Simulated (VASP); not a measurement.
# TiClO (Pmmn) in VASP: notebook

The runs below take TiClO through single point, with PBEsol.

Program: VASP 6.6.1. These are calculated values, not measurements. Logs are shortened: lines on timing, memory, paths and dates and some standing lists are left out, and cuts for length are marked.

## 1. The cell of the first run

Symmetry: Pmmn, No. 59, orthorhombic system. Conventional cell: a = 3.206 Å, b = 3.968 Å, c = 7.515 Å, α = 90.00°, β = 90.00°, γ = 90.00°. Within 2.6 Å of Ti (site symmetry mm2) lie 4 O at 1.99 to 2.06 Å and 2 Cl at 2.39 Å. Within 3.3 Å of Cl (site symmetry mm2) lie 2 Ti at 2.39 Å and 5 O at 3.06 to 3.15 Å and 2 Cl at 3.21 Å. O (site symmetry mm2) has 4 Ti at 1.99 to 2.06 Å within 2.6 Å.

## 2. Single point, PBEsol (15.93 Å³/atom)

INCAR

```
ALGO     = Normal         # electronic algorithm
EDIFF    = 1E-6           # SCF threshold, eV
ENCUT    = 520            # plane-wave cutoff, eV
GGA      = PS             # functional
ISIF     = 2              # what is computed and relaxed
ISMEAR   = 0              # smearing method
LASPH    = T              # aspherical terms in the spheres
LCHARG   = F              # write CHGCAR
LREAL    = F              # projectors in reciprocal space
LWAVE    = F              # write WAVECAR
NBANDS   = 34             # bands
NELM     = 80             # most SCF steps
PREC     = Accurate       # precision mode
SIGMA    = 0.1            # smearing width, eV
```

KPOINTS

```
k-points
0
Gamma
  12 10 6
```

POSCAR

```
TiClO
1.0
    3.2056143709      0.0000000000      0.0000000000
    0.0000000000      3.9677537206      0.0000000000
    0.0000000000      0.0000000000      7.5150745117
Ti Cl O
2 2 2
Direct
    0.0000000000      0.5000000000      0.0901934663
    0.5000000000      0.0000000000      0.9098065337
    0.5000000000      0.5000000000      0.3263913138
    0.0000000000      0.0000000000      0.6736086862
    0.5000000000      0.5000000000      0.9189787796
    0.0000000000      0.0000000000      0.0810212204
```

Potentials or basis: VASP PAW PBE potentials, release 64 (Ti_sv, Cl, O).

The run is started by

```
cat potpaw_PBE.64/Ti_sv/POTCAR potpaw_PBE.64/Cl/POTCAR potpaw_PBE.64/O/POTCAR > POTCAR
mpirun -np 1 vasp_std > vasp.out
```

OUTCAR:

```text
EDIFF = 1E-6
   ENCUT = 520
   GGA = PS
   ISIF = 2
   ISMEAR = 0
   LASPH = T
   LREAL = F
   NELM = 80
   PREC = Accurate

 ion  position               nearest neighbor table
   1  0.000  0.500  0.090-   6 1.99   6 1.99   5 2.06   5 2.06   3 2.39   3 2.39   2 2.89   2 2.89
                             2 2.89   2 2.89
   2  0.500  0.000  0.910-   5 1.99   5 1.99   6 2.06   6 2.06   4 2.39   4 2.39   1 2.89   1 2.89
                             1 2.89   1 2.89
   3  0.500  0.500  0.326-   1 2.39   1 2.39
   4  0.000  0.000  0.674-   2 2.39   2 2.39
   5  0.500  0.500  0.919-   2 1.99   2 1.99   1 2.06   1 2.06
   6  0.000  0.000  0.081-   1 1.99   1 1.99   2 2.06   2 2.06

  LATTYP: Found a simple orthorhombic cell.
 ALAT       =     3.2056143709
 B/A-ratio  =     1.2377514141
 C/A-ratio  =     2.3443476483

  Lattice vectors:

 A1 = (   3.2056143709,   0.0000000000,   0.0000000000)
 A2 = (   0.0000000000,   3.9677537206,   0.0000000000)
 A3 = (   0.0000000000,   0.0000000000,   7.5150745117)

Analysis of symmetry for initial positions (statically):
=====================================================================
 Subroutine PRICEL returns:
 Original cell was already a primitive cell.

 Routine SETGRP: Setting up the symmetry group for a
 simple orthorhombic supercell.

 Subroutine GETGRP returns: Found  8 space group operations
 (whereof  4 operations were pure point group operations)
 out of a pool of  8 trial point group operations.

The static configuration has the point symmetry C_2v.
 The point group associated with its full space group is D_2h.

Analysis of symmetry for dynamics (positions and initial velocities):
=====================================================================
 Subroutine PRICEL returns:
 Original cell was already a primitive cell.

 Routine SETGRP: Setting up the symmetry group for a
 simple orthorhombic supercell.

 Subroutine GETGRP returns: Found  8 space group operations
 (whereof  4 operations were pure point group operations)
 out of a pool of  8 trial point group operations.

The dynamic configuration has the point symmetry C_2v.
 The point group associated with its full space group is D_2h.

 Subroutine INISYM returns: Found  8 space group operations
 (whereof  4 operations are pure point group operations),
 and found     1 'primitive' translations

----------------------------------------------------------------------------------------

                                     Primitive cell

  volume of cell :      95.5849

  direct lattice vectors                    reciprocal lattice vectors
     3.205614371  0.000000000  0.000000000     0.311952682  0.000000000  0.000000000
     0.000000000  3.967753721  0.000000000     0.000000000  0.252031772  0.000000000
     0.000000000  0.000000000  7.515074512     0.000000000  0.000000000  0.133065880

  length of vectors
     3.205614371  3.967753721  7.515074512     0.311952682  0.252031772  0.133065880

  position of ions in fractional coordinates (direct lattice)
     0.000000000  0.500000000  0.090193466
     0.500000000  0.000000000  0.909806534
     0.500000000  0.500000000  0.326391314
     0.000000000  0.000000000  0.673608686
     0.500000000  0.500000000  0.918978780
     0.000000000  0.000000000  0.081021220

  ion indices of the primitive-cell ions
   primitive index   ion index
                 1           1
                 2           2
                 3           3
                 4           4
                 5           5
                 6           6

----------------------------------------------------------------------------------------

 KPOINTS: k-points

Automatic generation of k-mesh.
 Grid dimensions read from file:
 generate k-points for:   12   10    6

 Generating k-lattice:

  Cartesian coordinates                     Fractional coordinates (reciprocal lattice)
     0.025996057  0.000000000  0.000000000     0.083333333  0.000000000  0.000000000
     0.000000000  0.025203177  0.000000000     0.000000000  0.100000000  0.000000000
     0.000000000  0.000000000  0.022177647     0.000000000  0.000000000  0.166666667

  Length of vectors
     0.025996057  0.025203177  0.022177647

  Shift w.r.t. Gamma in fractional coordinates (k-lattice)
     0.000000000  0.000000000  0.000000000

 Subroutine IBZKPT returns following result:
 ===========================================

 Found    168 irreducible k-points:

 Following reciprocal coordinates:
            Coordinates               Weight
  0.000000  0.000000  0.000000      1.000000
  0.083333  0.000000  0.000000      2.000000
  0.166667  0.000000  0.000000      2.000000
  0.250000  0.000000  0.000000      2.000000
  0.333333  0.000000  0.000000      2.000000
  0.416667  0.000000  0.000000      2.000000
[... 16 lines left out ...]
  0.083333  0.300000  0.000000      4.000000
  0.166667  0.300000  0.000000      4.000000
 [... further k-points ...]
   k-points           NKPTS =    168   k-points in BZ     NKDIM =    168   number of bands    NBANDS=     34
   number of dos      NEDOS =    301   number of ions     NIONS =      6
   total plane-waves  NPLWV =  40320
   dimension x,y,z NGX =    24 NGY =   30 NGZ =   56
   dimension x,y,z NGXF=    48 NGYF=   60 NGZF=  112
   ions per type =               2   2   2
   NGX,Y,Z   is equivalent  to a cutoff of  12.45, 12.57, 12.39 a.u.
   NGXF,Y,Z  is equivalent  to a cutoff of  24.89, 25.14, 24.78 a.u.
 SYSTEM =  unknown system
   PREC   = accura    normal or accurate (medium, high low for compatibility)
   ISTART =      0    job   : 0-new  1-cont  2-samecut
   ICHARG =      2    charge: 1-file 2-atom 10-const
   ISPIN  =      1    spin polarized calculation?
   LNONCOLLINEAR =      F non collinear calculations
   LSORBIT =      F    spin-orbit coupling
   LASPH  =      T    aspherical Exc in radial PAW
   ENCUT  =  520.0 eV  38.22 Ry    6.18 a.u.   5.96  7.38 13.97*2*pi/ulx,y,z
   NELM   =     80;   NELMIN=  2; NELMDL= -5     # of ELM steps
   EDIFF  = 0.1E-05   stopping-criterion for ELM
   LREAL  =      F    real-space projection
   EDIFFG = 0.1E-04   stopping-criterion for IOM
   NSW    =      0    number of steps for IOM
   IBRION =     -1    ionic relax: 0-MD 1-quasi-New 2-CG
   NFREE  =      0    steps in history (QN), initial steepest desc. (CG)
   ISIF   =      2    stress and relaxation
   ISYM   =      2    0-nonsym 1-usesym 2-fastsym
   POTIM  = 0.5000    time-step for ionic-motion
   TEBEG  =    0.0;   TEEND  =   0.0 temperature during run
   PSTRESS=    0.0 pullay stress
   NELECT =      50.0000    total number of electrons
   NUPDOWN=      -1.0000    fix difference up-down
   EMIN   =  10.00;   EMAX   =-10.00  energy-range for DOS
   EFERMI =   0.00;   METHOD = LEGACY
   ISMEAR =     0;   SIGMA  =   0.10  broadening in eV -4-tet -1-fermi 0-gaus
   EFERMI_NEDOS =   21; number of points for ismear=-14 and -15
   IALGO  =     38    algorithm
   IMIX   =      4    mixing-type and parameters
     AMIX     =   0.40;   BMIX     =  1.00
     AMIX_MAG =   1.60;   BMIX_MAG =  1.00
  volume/ion in A,a.u.               =      15.93       107.51
  Fermi-wavevector in a.u.,A,eV,Ry     =   1.319072  2.492684 23.673459  1.739950
  Thomas-Fermi vector in A             =   2.448996
   LORBIT       =      0    0 simple, 1 ext, 2 COOP (PROOUT), +10 PAW based schemes
   GGA     = PS    functional components
   LHFCALC =     F    Hartree Fock is set to
   AEXX    =    0.0000 exact exchange contribution
   IVDW    =     0    specifies the selected vdW correction
   LEPSILON=     F    determine dielectric tensor
   LRPA    =     F    only Hartree local field effects (RPA)
 non-spin polarized calculation
 Gauss-broadening in eV      SIGMA  =   0.10
  energy-cutoff  :      520.00
  volume of cell :       95.58
 maximum number of plane-waves:      2604
 NGX is ok and might be reduce to    24
   NGX = 11   NGY = 15   NGZ = 27

 number of electron      49.9999979 magnetization

 Free energy of the ion-electron system (eV)
  ---------------------------------------------------
  ext. energy  EPLUGINS =         0.00000000
  ---------------------------------------------------
  free energy    TOTEN  =       -45.41141479 eV

  energy without entropy =      -45.39963517  energy(sigma->0) =      -45.40552498

 E-fermi :   5.3374     XC(G=0): -10.1227

 val. band max:        5.3360293563   @ k =   0.0833   0.4000   0.3333
 cond. band min:       5.3383525386   @ k =   0.1667   0.1000   0.3333
 fundamental gap:      0.0023231823
 Fermi energy:         5.3373806273

 k-point     1 :       0.0000    0.0000    0.0000
  band No.  band energies     occupation
      1     -52.6087      2.00000
      2     -52.5027      2.00000
      3     -29.0980      2.00000
      4     -29.0789      2.00000
      5     -29.0092      2.00000
      6     -28.9474      2.00000
[... 26 lines left out ...]
     33       8.1084      0.00000
     34       8.4324      0.00000

 k-point     2 :       0.0833    0.0000    0.0000
  band No.  band energies     occupation
      1     -52.6058      2.00000
      2     -52.5034      2.00000
      3     -29.0908      2.00000
      4     -29.0800      2.00000
      5     -29.0288      2.00000
      6     -28.9381      2.00000
[... 26 lines left out ...]
     33       8.1383      0.00000
     34       8.3046      0.00000

 k-point     3 :       0.1667    0.0000    0.0000
  band No.  band energies     occupation
      1     -52.5977      2.00000
      2     -52.5058      2.00000
      3     -29.0866      2.00000
      4     -29.0720      2.00000
      5     -29.0699      2.00000
      6     -28.9230      2.00000
[... 26 lines left out ...]
     33       8.0840      0.00000
     34       8.1726      0.00000
[... 704 lines left out ...]
 k-point    23 :       0.0833    0.3000    0.0000
  band No.  band energies     occupation
      1     -52.5839      2.00000
      2     -52.5237      2.00000
      3     -29.1931      2.00000
      4     -29.1505      2.00000
      5     -28.9858      2.00000
      6     -28.8653      2.00000
[... 26 lines left out ...]
     33       8.8296      0.00000
     34       9.1296      0.00000

 k-point    24 :       0.1667    0.3000    0.0000
  band No.  band energies     occupation
      1     -52.5778      2.00000
      2     -52.5238      2.00000
      3     -29.1897      2.00000
      4     -29.1584      2.00000
      5     -29.0217      2.00000
      6     -28.9020      2.00000
[... 26 lines left out ...]
     33       9.0254      0.00000
     34       9.2131      0.00000

 [... further k-points ...]

------------------------ aborting loop because EDIFF is reached ----------------------------------------

  FORCE on cell =-STRESS in cart. coord.  units (eV):
  Direction    XX          YY          ZZ          XY          YZ          ZX
  --------------------------------------------------------------------------------------
  -------------------------------------------------------------------------------------
  Total        0.5799552      0.7073229      0.4752089      0.0000000      0.0000000      0.0000000
  in kB        9.7211072     11.8560222      7.9653683      0.0000000      0.0000000      0.0000000
  external PRESSURE =       9.8474992 kB  Pullay stress =       0.0000000 kB

 VOLUME and BASIS-vectors are now :
 -----------------------------------------------------------------------------
  energy-cutoff  :      520.00
  volume of cell :       95.58
      direct lattice vectors                 reciprocal lattice vectors
     3.205614371  0.000000000  0.000000000     0.311952682  0.000000000  0.000000000
     0.000000000  3.967753721  0.000000000     0.000000000  0.252031772  0.000000000
     0.000000000  0.000000000  7.515074512     0.000000000  0.000000000  0.133065880

 POSITION                                       TOTAL-FORCE (eV/Angst)
 -----------------------------------------------------------------------------------
      0.00000      1.98388      0.67781         0.000000      0.000000      0.047586
      1.60281      0.00000      6.83726         0.000000      0.000000     -0.047586
      1.60281      1.98388      2.45286         0.000000      0.000000      0.007724
      0.00000      0.00000      5.06222         0.000000      0.000000     -0.007724
      1.60281      1.98388      6.90619         0.000000      0.000000     -0.028642
      0.00000      0.00000      0.60888         0.000000      0.000000      0.028642
 -----------------------------------------------------------------------------------
    total drift:                                0.000000      0.000000      0.000000

  FREE ENERGIE OF THE ION-ELECTRON SYSTEM (eV)
  ---------------------------------------------------
  free  energy   TOTEN  =       -45.4114147883 eV

  energy  without entropy=      -45.3996351665  energy(sigma->0) =      -45.40552498
```

It took 5.6 min on 1 thread of Intel Xeon Platinum 8488C (Sapphire Rapids), shared host; peak memory 0.53 GiB.

Results:

* Free energy: -45.4114 eV
* Pressure: 1.0 GPa
* Largest force: 0.048 eV/Å
* Band gap on the k mesh: zero (bands 25 and 26 overlap by 1.97 eV)

Forces in eV/Å, atoms in the order of the input:
```
Ti   0.000  0.000  0.048
Ti   0.000  0.000 -0.048
Cl   0.000  0.000  0.008
Cl   0.000  0.000 -0.008
O    0.000  0.000 -0.029
O    0.000  0.000  0.029
```

Stress tensor (GPa, compression positive):
```
0.97 0.00 0.00
0.00 1.19 0.00
0.00 0.00 0.80
```

Levels at points of the mesh, in eV from the Fermi level:
| k point | band 22 | band 23 | band 24 | band 25 | band 26 | band 27 | band 28 | band 29 |
| --- | --- | --- | --- | --- | --- | --- | --- | --- |
| (0.00, 0.00, 0.00) | -3.24 | -3.23 | -2.76 | -0.67 | -0.44 | 0.53 | 0.72 | 1.14 |
| (0.50, 0.00, 0.00) | -4.11 | -3.23 | -3.23 | -0.83 | -0.83 | 1.14 | 1.14 | 1.58 |
| (0.00, 0.50, 0.00) | -3.89 | -3.12 | -3.12 | 0.06 | 0.06 | 1.40 | 1.40 | 1.76 |
| (0.50, 0.50, 0.00) | -4.57 | -3.48 | -3.48 | 1.10 | 1.10 | 1.27 | 1.27 | 1.53 |
| (0.00, 0.00, 0.50) | -3.44 | -3.21 | -2.91 | -0.67 | -0.40 | 0.61 | 0.71 | 1.03 |
| (0.50, 0.00, 0.50) | -4.42 | -3.24 | -3.24 | -0.79 | -0.79 | 1.10 | 1.10 | 1.55 |
| (0.00, 0.50, 0.50) | -3.14 | -3.12 | -3.12 | 0.07 | 0.07 | 1.39 | 1.39 | 1.76 |
| (0.50, 0.50, 0.50) | -4.61 | -3.38 | -3.38 | 1.14 | 1.14 | 1.23 | 1.23 | 1.48 |

Caveat: the PAW data sets were made with another functional, which shifts forces and pressure a little; semilocal functionals often make such compounds metallic where correlation or magnetic order opens a gap, which also shifts bond lengths.

[end of part 1 of 2]
